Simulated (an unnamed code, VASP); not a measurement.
# ScF3 in two plane-wave programs

One calculation is typed for both programs; each brings its own data sets and cutoff. How far apart do they land?

Calculated with the unnamed code; plane waves, with VASP 6.6.1 beside it; relaxation of cell and atoms at PBE and relaxation of cell and atoms at r2SCAN with rVV10.

**1. Set-up**

It takes space group Pm-3m (No. 221, cubic). The conventional cell has a = 4.052 Å, b = 4.052 Å, c = 4.052 Å, α = 90.00°, β = 90.00°, γ = 90.00°. Nearest to Sc lie 6 F at 2.03 Å. F has 2 Sc at 2.03 Å nearest. Farther neighbours and most contacts between anions are not listed.

As a file:

```
Sc F
1.0
     4.05218    0.00000    0.00000
     0.00000    4.05218    0.00000
     0.00000    0.00000    4.05218
Sc F
1 3
Cartesian
  0.0000 0.0000 0.0000
  0.0000 0.0000 2.0261
  0.0000 2.0261 0.0000
  2.0261 0.0000 0.0000
```

**2. VASP: relaxation of cell and atoms, PBE**

The relaxed volume is the usual yardstick between codes: its relative difference is about their pressure difference at one cell divided by the bulk modulus.

Lines of VASP's logs that name or quote its potential files are left out.

INCAR

```
SYSTEM = ScF3
PREC = Accurate
ENCUT = 520
EDIFF = 1E-06
NELM = 100
ISMEAR = 0
SIGMA = 0.03
LREAL = .FALSE.
ALGO = Normal
GGA = PE
NBANDS = 22
LORBIT = 11
LWAVE = .FALSE.
LCHARG = .FALSE.
KPAR = 4
IBRION = 2
NSW = 50
ISIF = 3
EDIFFG = -0.004
```

POSCAR

```
ScF3
1.0
    4.0521798115      0.0000000000      0.0000000000
    0.0000000000      4.0521798115      0.0000000000
    0.0000000000      0.0000000000      4.0521798115
Sc F
1 3
Direct
    0.0000000000      0.0000000000      0.0000000000
    0.0000000000      0.0000000000      0.5000000000
    0.0000000000      0.5000000000      0.0000000000
    0.5000000000      0.0000000000      0.0000000000
```

KPOINTS

```
Automatic mesh
0
Gamma
6 6 6
0 0 0
```

Potentials, in the order of the species: Sc_sv and F (PBE family, release 64).

Command:

```console
$ mpirun -np 4 vasp_std
```

Numbers of over 12 decimals in the logs are rounded to 6 here.

The log of the run:

```text
[banner, memory and clock lines left out]
running    4 mpi-ranks, on    1 nodes
 distrk:  each k-point on    1 cores,    4 groups
 distr:  one band on    1 cores,    1 groups

 POSCAR found type information on POSCAR ScF
 POSCAR found :  2 types and       4 ions
 LDA part: xc-table for (Slater+PW92), standard interpolation
 POSCAR, INCAR and KPOINTS ok, starting setup
 FFT: planning ... GRIDC
 FFT: planning ... GRID_SOFT
 FFT: planning ... GRID
 WAVECAR not read
 entering main loop
       N       E                     dE             d eps       ncg     rms          rms(c)
DAV:   1     0.426398624967E+03    0.42640E+03   -0.15562E+04   880   0.148E+03
DAV:   2     0.119290489428E+02   -0.41447E+03   -0.40000E+03  1146   0.457E+02
DAV:   3    -0.309329896240E+02   -0.42862E+02   -0.42074E+02  1228   0.166E+02
DAV:   4    -0.322890030254E+02   -0.13560E+01   -0.13541E+01  1132   0.273E+01
DAV:   5    -0.323153998126E+02   -0.26397E-01   -0.26393E-01  1144   0.394E+00    0.157E+01
DAV:   6    -0.275825237697E+02    0.47329E+01   -0.16109E+01  1372   0.511E+01    0.661E+00
DAV:   7    -0.275777960228E+02    0.47277E-02   -0.12855E+00  1206   0.813E+00    0.395E+00
DAV:   8    -0.275602407509E+02    0.17555E-01   -0.42985E-01  1236   0.614E+00    0.110E+00
DAV:   9    -0.275430697395E+02    0.17171E-01   -0.55356E-02  1248   0.186E+00    0.285E-01
DAV:  10    -0.275442172508E+02   -0.11475E-02   -0.55380E-03  1056   0.130E+00    0.238E-01
DAV:  11    -0.275435175564E+02    0.69969E-03   -0.74317E-03  1282   0.114E+00    0.128E-01
DAV:  12    -0.275432571855E+02    0.26037E-03   -0.84178E-04  1182   0.484E-01    0.207E-02
DAV:  13    -0.275432591969E+02   -0.20114E-05   -0.55650E-05   950   0.639E-02    0.137E-02
DAV:  14    -0.275432562575E+02    0.29395E-05   -0.67117E-06  1264   0.449E-02    0.277E-03
DAV:  15    -0.275432563534E+02   -0.95970E-07   -0.10524E-06   566   0.899E-03
   1 F= -.27543256E+02 E0= -.27543256E+02  d E =-.275433E+02
 curvature:   0.00 expect dE= 0.000E+00 dE for cont linesearch  0.000E+00
 trial: gam= 0.00000 g(F)=  0.000E+00 g(S)=  0.889E-02 ort = 0.000E+00 (trialstep = 0.100E+01)
 search vector abs. value=  0.889E-02
 bond charge predicted
       N       E                     dE             d eps       ncg     rms          rms(c)
DAV:   1    -0.276413113681E+02   -0.98055E-01   -0.23175E+00  1048   0.152E+01    0.261E+00
DAV:   2    -0.275559032161E+02    0.85408E-01   -0.35842E-01   952   0.445E+00    0.740E-01
DAV:   3    -0.275473088251E+02    0.85944E-02   -0.14205E-02  1116   0.222E+00    0.277E-01
DAV:   4    -0.275459346099E+02    0.13742E-02   -0.33770E-03  1220   0.708E-01    0.101E-01
DAV:   5    -0.275458528927E+02    0.81717E-04   -0.33298E-04   936   0.174E-01    0.182E-02
DAV:   6    -0.275458492700E+02    0.36227E-05   -0.30898E-05  1182   0.688E-02    0.470E-03
DAV:   7    -0.275458487461E+02    0.52392E-06   -0.11965E-06   632   0.141E-02
   2 F= -.27545849E+02 E0= -.27545849E+02  d E =-.259239E-02
 trial-energy change:   -0.002592  1 .order   -0.002700   -0.008894    0.003494
 step:   0.7072(harm=  0.7179)  dis= 0.00000  next Energy=   -27.546363 (dE=-0.311E-02)
 bond charge predicted
       N       E                     dE             d eps       ncg     rms          rms(c)
DAV:   1    -0.275546000237E+02   -0.87508E-02   -0.19866E-01  1048   0.444E+00    0.771E-01
DAV:   2    -0.275472257229E+02    0.73743E-02   -0.31380E-02   970   0.131E+00    0.217E-01
DAV:   3    -0.275464956416E+02    0.73008E-03   -0.12415E-03  1116   0.666E-01    0.806E-02
DAV:   4    -0.275463823056E+02    0.11334E-03   -0.27193E-04  1240   0.210E-01    0.323E-02
DAV:   5    -0.275463822153E+02    0.90296E-07   -0.34408E-05   944   0.533E-02    0.706E-03
DAV:   6    -0.275463823986E+02   -0.18329E-06   -0.41437E-06   984   0.236E-02
   3 F= -.27546382E+02 E0= -.27546382E+02  d E =-.312605E-02
 curvature:  -0.36 expect dE=-0.212E-06 dE for cont linesearch -0.212E-06
 trial: gam= 0.00000 g(F)=  0.127E-67 g(S)=  0.591E-06 ort =-0.725E-04 (trialstep = 0.941E+00)
 search vector abs. value=  0.591E-06
 reached required accuracy - stopping structural energy minimisation
```

Hardware: 4 MPI ranks of AMD EPYC 7R43 (Zen 3), shared host.

OUTCAR, selected parts (step 2):

```text
ion  position               nearest neighbor table
   1  0.000  0.000  0.000-   2 2.03   3 2.03   4 2.03   2 2.03   3 2.03   4 2.03
   2  0.000  0.000  0.500-   1 2.03   1 2.03
   3  0.000  0.500  0.000-   1 2.03   1 2.03
   4  0.500  0.000  0.000-   1 2.03   1 2.03

  LATTYP: Found a simple cubic cell.
 ALAT       =     4.0521798115

 Subroutine GETGRP returns: Found 48 space group operations
 (whereof 48 operations were pure point group operations)

The static configuration has the point symmetry O_h .

 Found     20 irreducible k-points:

   k-points           NKPTS =     20   k-points in BZ     NKDIM =     20   number of bands    NBANDS=     22

   dimension x,y,z NGX =    30 NGY =   30 NGZ =   30
   dimension x,y,z NGXF=    60 NGYF=   60 NGZF=   60

   ENCUT  =  520.0 eV  38.22 Ry    6.18 a.u.   7.53  7.53  7.53*2*pi/ulx,y,z

   NELECT =      32.0000    total number of electrons

 k-points in reciprocal lattice and weights: Automatic mesh
   0.00000000  0.00000000  0.00000000       0.005
   0.16666667  0.00000000  0.00000000       0.028
   0.33333333  0.00000000  0.00000000       0.028
   0.50000000  0.00000000  0.00000000       0.014
   0.16666667  0.16666667  0.00000000       0.056
   0.33333333  0.16666667  0.00000000       0.111
   0.50000000  0.16666667  0.00000000       0.056
   0.33333333  0.33333333  0.00000000       0.056
   0.50000000  0.33333333  0.00000000       0.056
[...]
0.50000000  0.50000000  0.33333333       0.028
   0.50000000  0.50000000  0.50000000       0.005

 average (electrostatic) potential at core
       1 -51.5809       2 -79.7771       3 -79.7771       4 -79.7771

 E-fermi :  -3.4104

 k-point     1 :       0.0000    0.0000    0.0000
  band No.  band energies     occupation
    ...
     12      -4.2159      2.00000
     13      -4.2159      2.00000
     14      -4.1932      2.00000
     15      -4.1932      2.00000
     16      -4.1932      2.00000
     17       2.4103      0.00000
     18       2.4103      0.00000
     19       2.4103      0.00000
     20       3.8841      0.00000
     21       3.8841      0.00000
    ...

 k-point     2 :       0.1667    0.0000    0.0000
  band No.  band energies     occupation
    ...
     12      -4.3303      2.00000
     13      -4.3303      2.00000
     14      -4.2436      2.00000
     15      -4.1995      2.00000
     16      -4.1995      2.00000
     17       2.4187      0.00000
     18       2.6120      0.00000
     19       2.6120      0.00000
     20       3.8903      0.00000
     21       4.2284      0.00000
    ...

 k-point     3 :       0.3333    0.0000    0.0000
  band No.  band energies     occupation
    ...
     12      -4.5883      2.00000
     13      -4.5883      2.00000
     14      -4.2983      2.00000
     15      -4.1956      2.00000
     16      -4.1956      2.00000
     17       2.4356      0.00000
     18       3.0124      0.00000
     19       3.0124      0.00000
     20       3.9024      0.00000
     21       4.7941      0.00000
    ...

  Total       -0.0040417     -0.0040417     -0.0040417     -0.0000000      0.0000000     -0.0000000
  in kB       -0.0960964     -0.0960964     -0.0960964     -0.0000000      0.0000000     -0.0000000
  external PRESSURE =      -0.0960964 kB  Pullay stress =       0.0000000 kB

  energy-cutoff  :      520.00
  volume of cell :       67.39
      direct lattice vectors                 reciprocal lattice vectors
     4.069314586  0.000000000  0.000000000     0.245741630  0.000000000 -0.000000000
    -0.000000000  4.069314586  0.000000000     0.000000000  0.245741630 -0.000000000
     0.000000000  0.000000000  4.069314586    -0.000000000 -0.000000000  0.245741630

 POSITION                                       TOTAL-FORCE (eV/Angst)
 -----------------------------------------------------------------------------------
      0.00000      0.00000      0.00000         0.000000     -0.000000      0.000000
      0.00000      0.00000      2.03466         0.000000      0.000000      0.000000
     -0.00000      2.03466      0.00000        -0.000000     -0.000000      0.000000
      2.03466      0.00000      0.00000         0.000000     -0.000000      0.000000
 -----------------------------------------------------------------------------------
    total drift:                               -0.000000      0.000000      0.000000

  FREE ENERGIE OF THE ION-ELECTRON SYSTEM (eV)
  ---------------------------------------------------
  free  energy   TOTEN  =       -27.5463823986 eV

  energy  without entropy=      -27.5463823986  energy(sigma->0) =      -27.54638240

 reached required accuracy - stopping structural energy minimisation

 total charge
# of ion       s       p       d       tot
------------------------------------------
    1        2.183   6.237   0.902   9.321
    2        1.737   4.386   0.000   6.123
    3        1.737   4.386   0.000   6.123
    4        1.737   4.386   0.000   6.123
--------------------------------------------------
tot          7.394  19.393   0.902  27.689

[... 3 further parts left out ...]
```

CONTCAR:

```
ScF3
   1.00000000000000
     4.0693145863551416    0.0000000000000000    0.0000000000000000
    -0.0000000000000000    4.0693145863551416    0.0000000000000000
     0.0000000000000000    0.0000000000000000    4.0693145863551416
  Sc              F
     1     3
Direct
     0.0000000000000000    0.0000000000000000    0.0000000000000000
     0.0000000000000000    0.0000000000000000    0.5000000000000000
     0.0000000000000000    0.5000000000000000    0.0000000000000000
     0.5000000000000000    0.0000000000000000    0.0000000000000000
```

The run keeps the 48 symmetry operations of its start, so it cannot find a distortion of lower symmetry.

**3. The unnamed code: relaxation of cell and atoms, PBE**

The unnamed code runs on its default PAW (the set named soft_2) files.

The same cell, functional, mesh and smearing now go to the unnamed code, which takes its cutoff from its data sets.

input.yaml

```yaml
crystal:
  lattice:
    - [4.0521798115, 0.0, 0.0]
    - [0.0, 4.0521798115, 0.0]
    - [0.0, 0.0, 4.0521798115]
  atoms:
    - { symbol: Sc, position: [0.0, 0.0, 0.0] }
    - { symbol: F, position: [0.0, 0.0, 0.5] }
    - { symbol: F, position: [0.0, 0.5, 0.0] }
    - { symbol: F, position: [0.5, 0.0, 0.0] }
hamiltonian:
  xc: pbe
  pseudopotentials: { kind: paw }
kpoints:
  mp_grid: { grid: [6, 6, 6] }
scf:
  occupations: { method: gaussian, width: 0.03 }
relax:
  f_tol: 0.01
  max_steps: 60
  cell: { stress_tol: 0.05 }
output:
  forces: true
  stress: true
```

Command:

```console
$ dft run input.yaml --threads 4 --pin off --max-ram 9216MiB --backend cpu --events-out ev --progress --plain --runs-dir out
```

The log of the run:

```text
Engine: dft, x86_64-unknown-linux-gnu
Pseudopotentials: kind: paw
Pseudopotential: Sc, paw, valence charge 11, recommended cutoff 420 eV (normal), Sc.paw
Pseudopotential: F, paw, valence charge 7, recommended cutoff 420 eV (normal), F.paw
Functional definition: PBE
  parameter kappa = 0.804
  parameter beta = 0.066725
  exchange = pbe_x(kappa = kappa, mu = beta*pi^2/3)
  correlation = pbe_c(beta = beta)
Crystal: 4 atoms, lattice volume = 66.537 Å³
Basis set: ecut = 420 eV, 1309 PW (Γ), exchange–correlation on 60×60×60 points (8 copies of the dense FFT grid, shifted against one another)
Bands: 20, of which v1, the nominal top of the filled ones, is band 16 counted from 1 (15 counted from 0)
Symmetry: 48 space group operations
Space group: Pm-3m (ITA 221), of the structure as read, at distance tolerance 4.1e-5 Å
k-points: 20 of 216
Non-local potential: Sc, projectors of the file, l = 0: 3, l = 1: 2, l = 2: 3, l = 3: 1
Non-local potential: F, projectors of the file, l = 0: 2, l = 1: 2, l = 2: 1
PAW form: soft (Blöchl's): semilocal exchange-correlation on the pseudo side does not see the compensation charge
PAW one-centre angular grid: Sc, 590 points (default); XC on 64 Gauss nodes
PAW one-centre angular grid: F, 110 points (default); XC on 64 Gauss nodes
Initial density: superposition of atomic densities (neutral atoms: chi_scale 0, normalization atom), corrected by the library's trained network
Initial wavefunctions: pseudopotential atomic-orbital guess
Functional: x = pbe(κ = 0.804, μ = 0.219515), c = pbe(β = 0.066725)
SCF iter   1: F=—  HF=-4568.460413 eV  |F-HF|=—  |Δ(HF+E_count)|=         —  Δρ=4.87e-4  dr2=4.06e-5  ethr=1.77e-3  ⟨swp⟩=5.8  Hψ=1742  notcnv=0
preconditioner: auto → Resta (q_TF=auto, 2.415 Å⁻¹)  ε∞=3.1  [insulator: Δε(μ)=6.188 eV  Ē_g=17.041 eV  σ=0.030 eV  W_gap=1.00  n_scr=18 (ndim 8)  ℏωp=24.9 eV  f_vac=0.296  D(μ)=0.00/eV (n_scr^D=0)  ε∞_Penn≈3.1]
SCF iter   2: F=—  HF=-4568.461913 eV  |F-HF|=—  |Δ(HF+E_count)|=   1.50e-3  Δρ=2.94e-4  dr2=1.88e-5  ethr=1.27e-7  ⟨swp⟩=2.4  Hψ=937  notcnv=0
SCF iter   3: F=—  HF=-4568.462013 eV  |F-HF|=—  |Δ(HF+E_count)|=   1.00e-4  Δρ=1.08e-4  dr2=6.45e-6  ethr=5.87e-8  ⟨swp⟩=2.1  Hψ=597  notcnv=0
SCF iter   4: F=—  HF=-4568.462022 eV  |F-HF|=—  |Δ(HF+E_count)|=   8.44e-6  Δρ=3.94e-5  dr2=4.12e-7  ethr=2.02e-8  ⟨swp⟩=2.0  Hψ=589  notcnv=0
iter 5 did not close the SCF: its close was put off for the readings that it lacked (scf_convergence_deferred on its scf_iter line)
SCF iter   5: F=-4568.462022 eV  HF=-4568.462022 eV  |F-HF|=2.24e-8  |Δ(HF+E_count)|=   5.09e-7  Δρ=1.18e-5  dr2=6.06e-8  ethr=1.29e-9  ⟨swp⟩=2.7  Hψ=731  notcnv=0
SCF iter   6: F=-4568.462022 eV  HF=-4568.462022 eV  |F-HF|=4.18e-9  |Δ(HF+E_count)|=   2.92e-9  Δρ=1.47e-6  dr2=1.53e-9  ethr=1.89e-10  ⟨swp⟩=2.0  Hψ=1324  notcnv=0
SCF 1 converged in 6 iterations: F = -4568.462022 eV  dr2 = 1.53e-9
  greatest PAW one-centre occupation: 0.998 electrons in one spin orbital (limit 2), on the Sc atom at site 0 (counted from 0), in its partial waves of l = 0
relax step   1: F+E_penalty+E_count = -4568.46202216 eV  Δ(F+E_penalty+E_count) = +0.000e0 eV  max|allowed force component| = 7.264e-29 eV/Å  Δτ_max = 0.0000 Å  P = +0.733 GPa  Ω = 66.537 Å³  (6 SCF iters, dr2 threshold 1.00e-7 eV, accepted)
[...]
relax step   2: F+E_penalty+E_count = -4568.46192124 eV  Δ(F+E_penalty+E_count) = +1.009e-4 eV  max|allowed force component| = 2.724e-30 eV/Å  Δτ_max = 0.0000 Å  P = +0.204 GPa  Ω = 66.894 Å³  energy of the carried Pulay correction = -1.142e-3 eV  (5 SCF iters, dr2 threshold 4.00e-7 eV, accepted)
[...]
relax step   3: F+E_penalty+E_count = -4568.46156878 eV  Δ(F+E_penalty+E_count) = +3.525e-4 eV  max|allowed force component| = 2.613e-30 eV/Å  Δτ_max = 0.0000 Å  P = +0.002 GPa  Ω = 67.032 Å³  energy of the carried Pulay correction = -1.582e-3 eV  (4 SCF iters, dr2 threshold 1.04e-7 eV, accepted)
[...]
relax step   4: F+E_penalty+E_count = -4568.46303673 eV  Δ(F+E_penalty+E_count) = -1.468e-3 eV  max|allowed force component| = 6.009e-30 eV/Å  Δτ_max = 0.0000 Å  P = +0.056 GPa  Ω = 67.032 Å³  stress off target by 5.56e-2 GPa  SCF on the basis re-selected at this cell (its energy is not comparable with the rows above)  (6 SCF iters)
[...]
relax step   5: F+E_penalty+E_count = -4568.46292008 eV  Δ(F+E_penalty+E_count) = +1.166e-4 eV  max|allowed force component| = 1.536e-30 eV/Å  Δτ_max = 0.0000 Å  P = +0.003 GPa  Ω = 67.071 Å³  energy of the carried Pulay correction = -1.236e-4 eV  (5 SCF iters, dr2 threshold 7.73e-9 eV, accepted)
[...]
relax step   6: F+E_penalty+E_count = -4568.46307151 eV  Δ(F+E_penalty+E_count) = -1.514e-4 eV  max|allowed force component| = 4.469e-30 eV/Å  Δτ_max = 0.0000 Å  P = +0.005 GPa  Ω = 67.071 Å³  stress off target by 4.88e-3 GPa  SCF on the basis re-selected at this cell (its energy is not comparable with the rows above)  (6 SCF iters)
basis re-selected at this cell: Δ(F+E_penalty+E_count) = -1.514e-4 eV, ΔP = +0.002 GPa vs the last step (what re-selecting the basis moved, of the pressure what is left beyond the Pulay correction that the steps carried, after the strain that the cell walked since its last selection, with what the two solves' SCF thresholds leave and, on support functions, any second-order correction that the steps lacked; it is no m [...]
SCF converged after 6 iterations
Free energy (F): -4568.463072 eV
Harris-Foulkes:  -4568.463072 eV  (|F-HF|=3.64e-12)
Internal energy: -4568.463072 eV  (E = F + TS)
E sigma→0 (E₀):  -4568.463072 eV
Fermi energy:    2.567214 eV
--- Per-component energies (eV) ---
  E_band       = -399.204876
  E_kinetic    = 880.779990
  E_local      = -3404.563972  (includes V_loc(G=0)·N_el)
  E_nonlocal   = 296.667005
  E_hartree    = 1288.100097
  E_xc         = -344.902144
  E_vxc        = -437.388434  (∫ρ·V_xc dr)
  E_paw        = -1555.062130  (= ΣΔE_a)
  E_vpaw       = -310.906078  (= ΣTr[D̂ρ^β])
  E_aug_tail   = 0.006347  (compensation charges beyond the density's cutoff)
  E_ewald      = -1729.488264
  E_smearing   = -0.000000  (= −TS)
  E_closure    = 0.000000  (closes the sum)
  Σ components = -4568.463072   (vs F -4568.463072, Δ=0.00e0)
--- Forces (eV/Å), atoms counted from 1 ---
  atom   1  Sc    -0.00000000    -0.00000000    -0.00000000
  atom   2  F     -0.00000000     0.00000000    -0.00000000
  atom   3  F      0.00000000    -0.00000000    -0.00000000
  atom   4  F      0.00000000     0.00000000     0.00000000
  max |Σ_I F_I| component: 3.16e-30 eV/Å
--- Stress (GPa, compression-positive) ---
        0.004881       0.000000      -0.000000
        0.000000       0.004881      -0.000000
       -0.000000      -0.000000       0.004881
  P = ⅓ Tr σ = 0.0049 GPa (0.049 kbar)
--- Relaxed structure (4 steps of the walk, 4 accepted, 2 SCFs on fresh bases) ---
  F+E_penalty+E_count = -4568.46307151 eV   max|allowed force component| = 4.469e-30 eV/Å   (the final SCF, on the basis selected at the relaxed cell)
  cell:  # Å, volume = 67.0706 Å³
    - [4.062975, 0, 0]
    - [0, 4.062975, 0.0]
    - [0, 0.0, 4.062975]
  atoms:
    - { symbol: Sc, position: [0, 0, 0] }
    - { symbol: F, position: [0, 0, 0.5] }
    - { symbol: F, position: [0, 0.5, 0] }
    - { symbol: F, position: [0.5, 0, 0] }
```

Elapsed: 2.5 s, on 4 threads of AMD EPYC 7R32 (Zen 2), shared host; peak memory 0.4 GiB; 7.8 s of CPU time.

**4. Comparison**

Known differences besides the PAW data sets themselves: both relaxations stop at a tolerance, which leaves soft axes loose, and VASP keeps its plane-wave basis; the cutoff is 420 eV in the unnamed code and 520 eV in VASP; VASP leaves aspherical gradient terms in its spheres out (LASPH is not set), the unnamed code keeps them; the unnamed code adds a Pulay correction to the stress that steers its cell, VASP none. Total energies have different zeros and are not compared.

Compared:

```tsv
quantity	unnamed code	VASP	difference
volume (Å³)	67.07	67.39	-0.47 %
edge a after relaxation, in the typed setting (Å)	4.063	4.069	-0.15 %
```

The walks stopped with 0.00 GPa left in the unnamed code and -0.01 GPa in VASP; each walk ends within a tolerance, so the volume difference is uncertain by about these residues over the bulk modulus, most in soft cells.

(Continued in part 2 of 2.)

[Lines on the potential files, build, host, timing and source positions are cut from VASP's logs without a mark.]

[Logs are printed without paths, hosts, clocks, repeated set-up lines and the standing remarks that a program may print on its own settings, such as how far it seeks lower states.]

[Hosts, paths, dates, database ids (printed as entryN), source tags and the programs' standing remarks are cut or masked in the printed files.]
